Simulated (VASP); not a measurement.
# YRh2 (Fd-3m) in VASP: further runs, part 3 of 3

VASP 6.6.1. The steps go on from the part before.

### 7 Single point, PBEsol (18.90 Å³/atom)

This run uses another cell than the first one, of 18.90 Å³/atom.

INCAR

```
ALGO = Fast
EDIFF = 1E-6
ENCUT = 520
GGA = PS
ISIF = 2
ISMEAR = 0
LASPH = T
LCHARG = T
LELF = T
LREAL = F
LVHAR = T
LWAVE = F
NBANDS = 50
NELM = 80
PREC = Accurate
SIGMA = 0.1
```

KPOINTS

```
k-points
0
Gamma
  8 8 8
```

POSCAR

```
YRh2
1.0
    0.0000000000      3.8418897000      3.8418897000
    3.8418897000      0.0000000000      3.8418897000
    3.8418897000      3.8418897000      0.0000000000
Y Rh
2 4
Direct
    0.0000000000      0.0000000000      0.0000000000
    0.2500000000      0.2500000000      0.2500000000
    0.6250000000      0.6250000000      0.6250000000
    0.1250000000      0.6250000000      0.6250000000
    0.6250000000      0.6250000000      0.1250000000
    0.6250000000      0.1250000000      0.6250000000
```

Potentials or basis: VASP PAW PBE potentials, release 64 (Y_sv, Rh_pv).

Run with:

```console
cat potpaw_PBE.64/Y_sv/POTCAR potpaw_PBE.64/Rh_pv/POTCAR > POTCAR
mpirun -np 1 vasp_std > vasp.out
```

OUTCAR:

```text
EDIFF = 1E-6
   ENCUT = 520
   GGA = PS
   ISIF = 2
   ISMEAR = 0
   LASPH = T
   LREAL = F
   NELM = 80
   PREC = Accurate

 ion  position               nearest neighbor table
   1  0.000  0.000  0.000-   3 3.19   5 3.19   3 3.19   5 3.19   4 3.19   6 3.19   4 3.19   6 3.19
                             6 3.19   3 3.19   5 3.19   4 3.19   2 3.33   2 3.33   2 3.33   2 3.33
   2  0.250  0.250  0.250-   4 3.19   6 3.19   4 3.19   6 3.19   3 3.19   5 3.19   3 3.19   5 3.19
                             3 3.19   5 3.19   4 3.19   6 3.19   1 3.33   1 3.33   1 3.33   1 3.33
   3  0.625  0.625  0.625-   4 2.72   5 2.72   6 2.72   5 2.72   6 2.72   4 2.72   1 3.19   2 3.19
                             1 3.19   2 3.19   1 3.19   2 3.19
   4  0.125  0.625  0.625-   3 2.72   5 2.72   6 2.72   3 2.72   5 2.72   6 2.72   2 3.19   2 3.19
                             1 3.19   1 3.19   2 3.19   1 3.19
   5  0.625  0.625  0.125-   3 2.72   3 2.72   4 2.72   6 2.72   6 2.72   4 2.72   1 3.19   2 3.19
                             1 3.19   2 3.19   1 3.19   2 3.19
   6  0.625  0.125  0.625-   3 2.72   5 2.72   3 2.72   4 2.72   5 2.72   4 2.72   2 3.19   2 3.19
                             1 3.19   1 3.19   1 3.19   2 3.19

  LATTYP: Found a face centered cubic cell.
 ALAT       =     7.6837794000

  Lattice vectors:

 A1 = (   0.0000000000,   3.8418897000,   3.8418897000)
 A2 = (   3.8418897000,   0.0000000000,   3.8418897000)
 A3 = (   3.8418897000,   3.8418897000,   0.0000000000)

Analysis of symmetry for initial positions (statically):
=====================================================================
 Subroutine PRICEL returns:
 Original cell was already a primitive cell.

 Routine SETGRP: Setting up the symmetry group for a
 face centered cubic supercell.

 Subroutine GETGRP returns: Found 48 space group operations
 (whereof 24 operations were pure point group operations)
 out of a pool of 48 trial point group operations.

The static configuration has the point symmetry T_d .
 The point group associated with its full space group is O_h .

Analysis of symmetry for dynamics (positions and initial velocities):
=====================================================================
 Subroutine PRICEL returns:
 Original cell was already a primitive cell.

 Routine SETGRP: Setting up the symmetry group for a
 face centered cubic supercell.

 Subroutine GETGRP returns: Found 48 space group operations
 (whereof 24 operations were pure point group operations)
 out of a pool of 48 trial point group operations.

The dynamic configuration has the point symmetry T_d .
 The point group associated with its full space group is O_h .

 Subroutine INISYM returns: Found 48 space group operations
 (whereof 24 operations are pure point group operations),
 and found     1 'primitive' translations

----------------------------------------------------------------------------------------

                                     Primitive cell

  volume of cell :     113.4135

  direct lattice vectors                    reciprocal lattice vectors
     0.000000000  3.841889700  3.841889700    -0.130144288  0.130144288  0.130144288
     3.841889700  0.000000000  3.841889700     0.130144288 -0.130144288  0.130144288
[... 45 lines left out ...]

 Found     29 irreducible k-points:

 Following reciprocal coordinates:
            Coordinates               Weight
  0.000000  0.000000  0.000000      1.000000
  0.125000  0.000000  0.000000      8.000000
  0.250000  0.000000  0.000000      8.000000
  0.375000  0.000000  0.000000      8.000000
  0.500000  0.000000  0.000000      4.000000
  0.125000  0.125000  0.000000      6.000000
[... 16 lines left out ...]
  0.500000  0.250000  0.125000     48.000000
 -0.375000  0.250000  0.125000     24.000000
 [... further k-points ...]
   k-points           NKPTS =     29   k-points in BZ     NKDIM =     29   number of bands    NBANDS=     50
   number of dos      NEDOS =    301   number of ions     NIONS =      6
   total plane-waves  NPLWV =  64000
   dimension x,y,z NGX =    40 NGY =   40 NGZ =   40
   dimension x,y,z NGXF=    80 NGYF=   80 NGZF=   80
   ions per type =               2   4
   NGX,Y,Z   is equivalent  to a cutoff of  12.24, 12.24, 12.24 a.u.
   NGXF,Y,Z  is equivalent  to a cutoff of  24.48, 24.48, 24.48 a.u.
 SYSTEM =  unknown system
   PREC   = accura    normal or accurate (medium, high low for compatibility)
   ISTART =      0    job   : 0-new  1-cont  2-samecut
   ICHARG =      2    charge: 1-file 2-atom 10-const
   ISPIN  =      1    spin polarized calculation?
   LNONCOLLINEAR =      F non collinear calculations
   LSORBIT =      F    spin-orbit coupling
   LASPH  =      T    aspherical Exc in radial PAW
   ENCUT  =  520.0 eV  38.22 Ry    6.18 a.u.  10.10 10.10 10.10*2*pi/ulx,y,z
   NELM   =     80;   NELMIN=  2; NELMDL= -5     # of ELM steps
   EDIFF  = 0.1E-05   stopping-criterion for ELM
   LREAL  =      F    real-space projection
   EDIFFG = 0.1E-04   stopping-criterion for IOM
   NSW    =      0    number of steps for IOM
   IBRION =     -1    ionic relax: 0-MD 1-quasi-New 2-CG
   NFREE  =      0    steps in history (QN), initial steepest desc. (CG)
   ISIF   =      2    stress and relaxation
   ISYM   =      2    0-nonsym 1-usesym 2-fastsym
   POTIM  = 0.5000    time-step for ionic-motion
   TEBEG  =    0.0;   TEEND  =   0.0 temperature during run
   PSTRESS=    0.0 pullay stress
   NELECT =      82.0000    total number of electrons
   NUPDOWN=      -1.0000    fix difference up-down
   EMIN   =  10.00;   EMAX   =-10.00  energy-range for DOS
   EFERMI =   0.00;   METHOD = LEGACY
   ISMEAR =     0;   SIGMA  =   0.10  broadening in eV -4-tet -1-fermi 0-gaus
   EFERMI_NEDOS =   21; number of points for ismear=-14 and -15
   IALGO  =     68    algorithm
   IMIX   =      4    mixing-type and parameters
     AMIX     =   0.40;   BMIX     =  1.00
     AMIX_MAG =   1.60;   BMIX_MAG =  1.00
  volume/ion in A,a.u.               =      18.90       127.56
  Fermi-wavevector in a.u.,A,eV,Ry     =   1.469348  2.776664 29.374740  2.158982
  Thomas-Fermi vector in A             =   2.584736
   LORBIT       =      0    0 simple, 1 ext, 2 COOP (PROOUT), +10 PAW based schemes
   GGA     = PS    functional components
   LHFCALC =     F    Hartree Fock is set to
   AEXX    =    0.0000 exact exchange contribution
   IVDW    =     0    specifies the selected vdW correction
   LEPSILON=     F    determine dielectric tensor
   LRPA    =     F    only Hartree local field effects (RPA)
 non-spin polarized calculation
 RMM-DIIS sequential band-by-band and
 Gauss-broadening in eV      SIGMA  =   0.10
  energy-cutoff  :      520.00
  volume of cell :      113.41
 maximum number of plane-waves:      3119
   NGX = 21   NGY = 21   NGZ = 21

 number of electron      82.0000002 magnetization

 Free energy of the ion-electron system (eV)
  ---------------------------------------------------
  ext. energy  EPLUGINS =         0.00000000
  ---------------------------------------------------
  free energy    TOTEN  =       -50.11789125 eV

  energy without entropy =      -50.10490346  energy(sigma->0) =      -50.11139735

 E-fermi :   7.1651     XC(G=0): -12.1142

 val. band max:        7.1609034009   @ k =   0.2500   0.2500   0.0000
 cond. band min:       7.2282372907   @ k =  -0.3750   0.3750   0.1250
 fundamental gap:      0.0673338898
 Fermi energy:         7.1650872139

 k-point     1 :       0.0000    0.0000    0.0000
  band No.  band energies     occupation
      1     -39.2263      2.00000
      2     -38.8995      2.00000
      3     -38.8995      2.00000
      4     -38.8995      2.00000
      5     -38.7796      2.00000
      6     -38.7796      2.00000
[... 1261 lines left out ...]
     49      10.0738      0.00000
     50      10.4543      0.00000

 [... further k-points ...]
[... 5 lines left out ...]
  --------------------------------------------------------------------------------------
  -------------------------------------------------------------------------------------
  Total       -9.3911947     -9.3911947     -9.3911947      0.0000000      0.0000000      0.0000000
  in kB     -132.6681747   -132.6681747   -132.6681747      0.0000000      0.0000000      0.0000000
  external PRESSURE =    -132.6681747 kB  Pullay stress =       0.0000000 kB

 VOLUME and BASIS-vectors are now :
 -----------------------------------------------------------------------------
  energy-cutoff  :      520.00
  volume of cell :      113.41
      direct lattice vectors                 reciprocal lattice vectors
     0.000000000  3.841889700  3.841889700    -0.130144288  0.130144288  0.130144288
     3.841889700  0.000000000  3.841889700     0.130144288 -0.130144288  0.130144288
     3.841889700  3.841889700  0.000000000     0.130144288  0.130144288 -0.130144288

 POSITION                                       TOTAL-FORCE (eV/Angst)
 -----------------------------------------------------------------------------------
      0.00000      0.00000      0.00000        -0.000000     -0.000000     -0.000000
      1.92094      1.92094      1.92094         0.000000      0.000000      0.000000
      4.80236      4.80236      4.80236        -0.000000     -0.000000      0.000000
      4.80236      2.88142      2.88142        -0.000000     -0.000000      0.000000
      2.88142      2.88142      4.80236        -0.000000     -0.000000      0.000000
      2.88142      4.80236      2.88142        -0.000000     -0.000000      0.000000
 -----------------------------------------------------------------------------------
    total drift:                                0.000000      0.000000      0.000000

  FREE ENERGIE OF THE ION-ELECTRON SYSTEM (eV)
  ---------------------------------------------------
  free  energy   TOTEN  =       -50.1178912514 eV

  energy  without entropy=      -50.1049034581  energy(sigma->0) =      -50.11139735
```

stdout:

```text
POSCAR found type information on POSCAR Y Rh
 POSCAR found :  2 types and       6 ions
 scaLAPACK will be used
 -----------------------------------------------------------------------------
|                                                                             |
|                                                                             |
|     You enforced a specific xc type in the INCAR file but a different       |
|     I HOPE YOU KNOW WHAT YOU ARE DOING!                                     |
|                                                                             |
 -----------------------------------------------------------------------------

 LDA part: xc-table for (Slater+PW92), standard interpolation
 POSCAR, INCAR and KPOINTS ok, starting setup
 FFT: planning ... GRIDC
 FFT: planning ... GRID_SOFT
 FFT: planning ... GRID
 WAVECAR not read
 entering main loop
WARNING in EDDRMM: call to ZHEGV failed, returncode =   6  3     26
```

Run time: 2.7 min. Hardware: 1 thread of AMD EPYC 9R45 (Zen 5), shared host; peak memory 0.3 GiB.

Results:

| Property | Result |
| --- | --- |
| Free energy | -50.1179 eV |
| Pressure | -13.3 GPa |
| Band gap on the k mesh | zero (bands 41 and 42 overlap by 0.99 eV) |

Caveat: the cell stands under tension; the PAW data sets were made with another functional, which shifts forces and pressure a little.

### 8 Summary

| cell | further INCAR settings | gap on the mesh (eV) | pressure (GPa) |
| --- | --- | --- | --- |
| a = 5.156 Å, angles 60.0°, 6 atoms | ALGO = Fast; EDIFF = 1e-07; NBANDS = 50 | none | 12.2 |
| a = 5.210 Å, angles 60.0°, 6 atoms | ALGO = Fast; EDIFF = 1e-06; NBANDS = 50 | none | 5.5 |
| a = 5.263 Å, angles 60.0°, 6 atoms | ALGO = Fast; EDIFF = 1e-07; NBANDS = 50 | none | -0.1 |
| a = 5.315 Å, angles 60.0°, 6 atoms | ALGO = Fast; EDIFF = 1e-07; NBANDS = 50 | none | -4.9 |
| a = 5.367 Å, angles 60.0°, 6 atoms | ALGO = Fast; EDIFF = 1e-06; NBANDS = 50 | none | -8.9 |
| a = 5.433 Å, angles 60.0°, 6 atoms | ALGO = Fast; EDIFF = 1e-06; NBANDS = 50 | none | -13.3 |

Alike in all rows: task single point; level PBEsol; potentials or basis VASP PAW PBE potentials, release 64 (Y_sv, Rh_pv); no spin polarisation; k mesh 8 × 8 × 8; cutoff (eV) 520; smearing gaussian 0.1 eV.

Caveats: the PAW data sets were made with another functional, which shifts forces and pressure a little; the cell stands under tension (at least some runs); the cell stands under pressure (at least some runs).

Absolute energies hang on the potentials; compare differences alone.
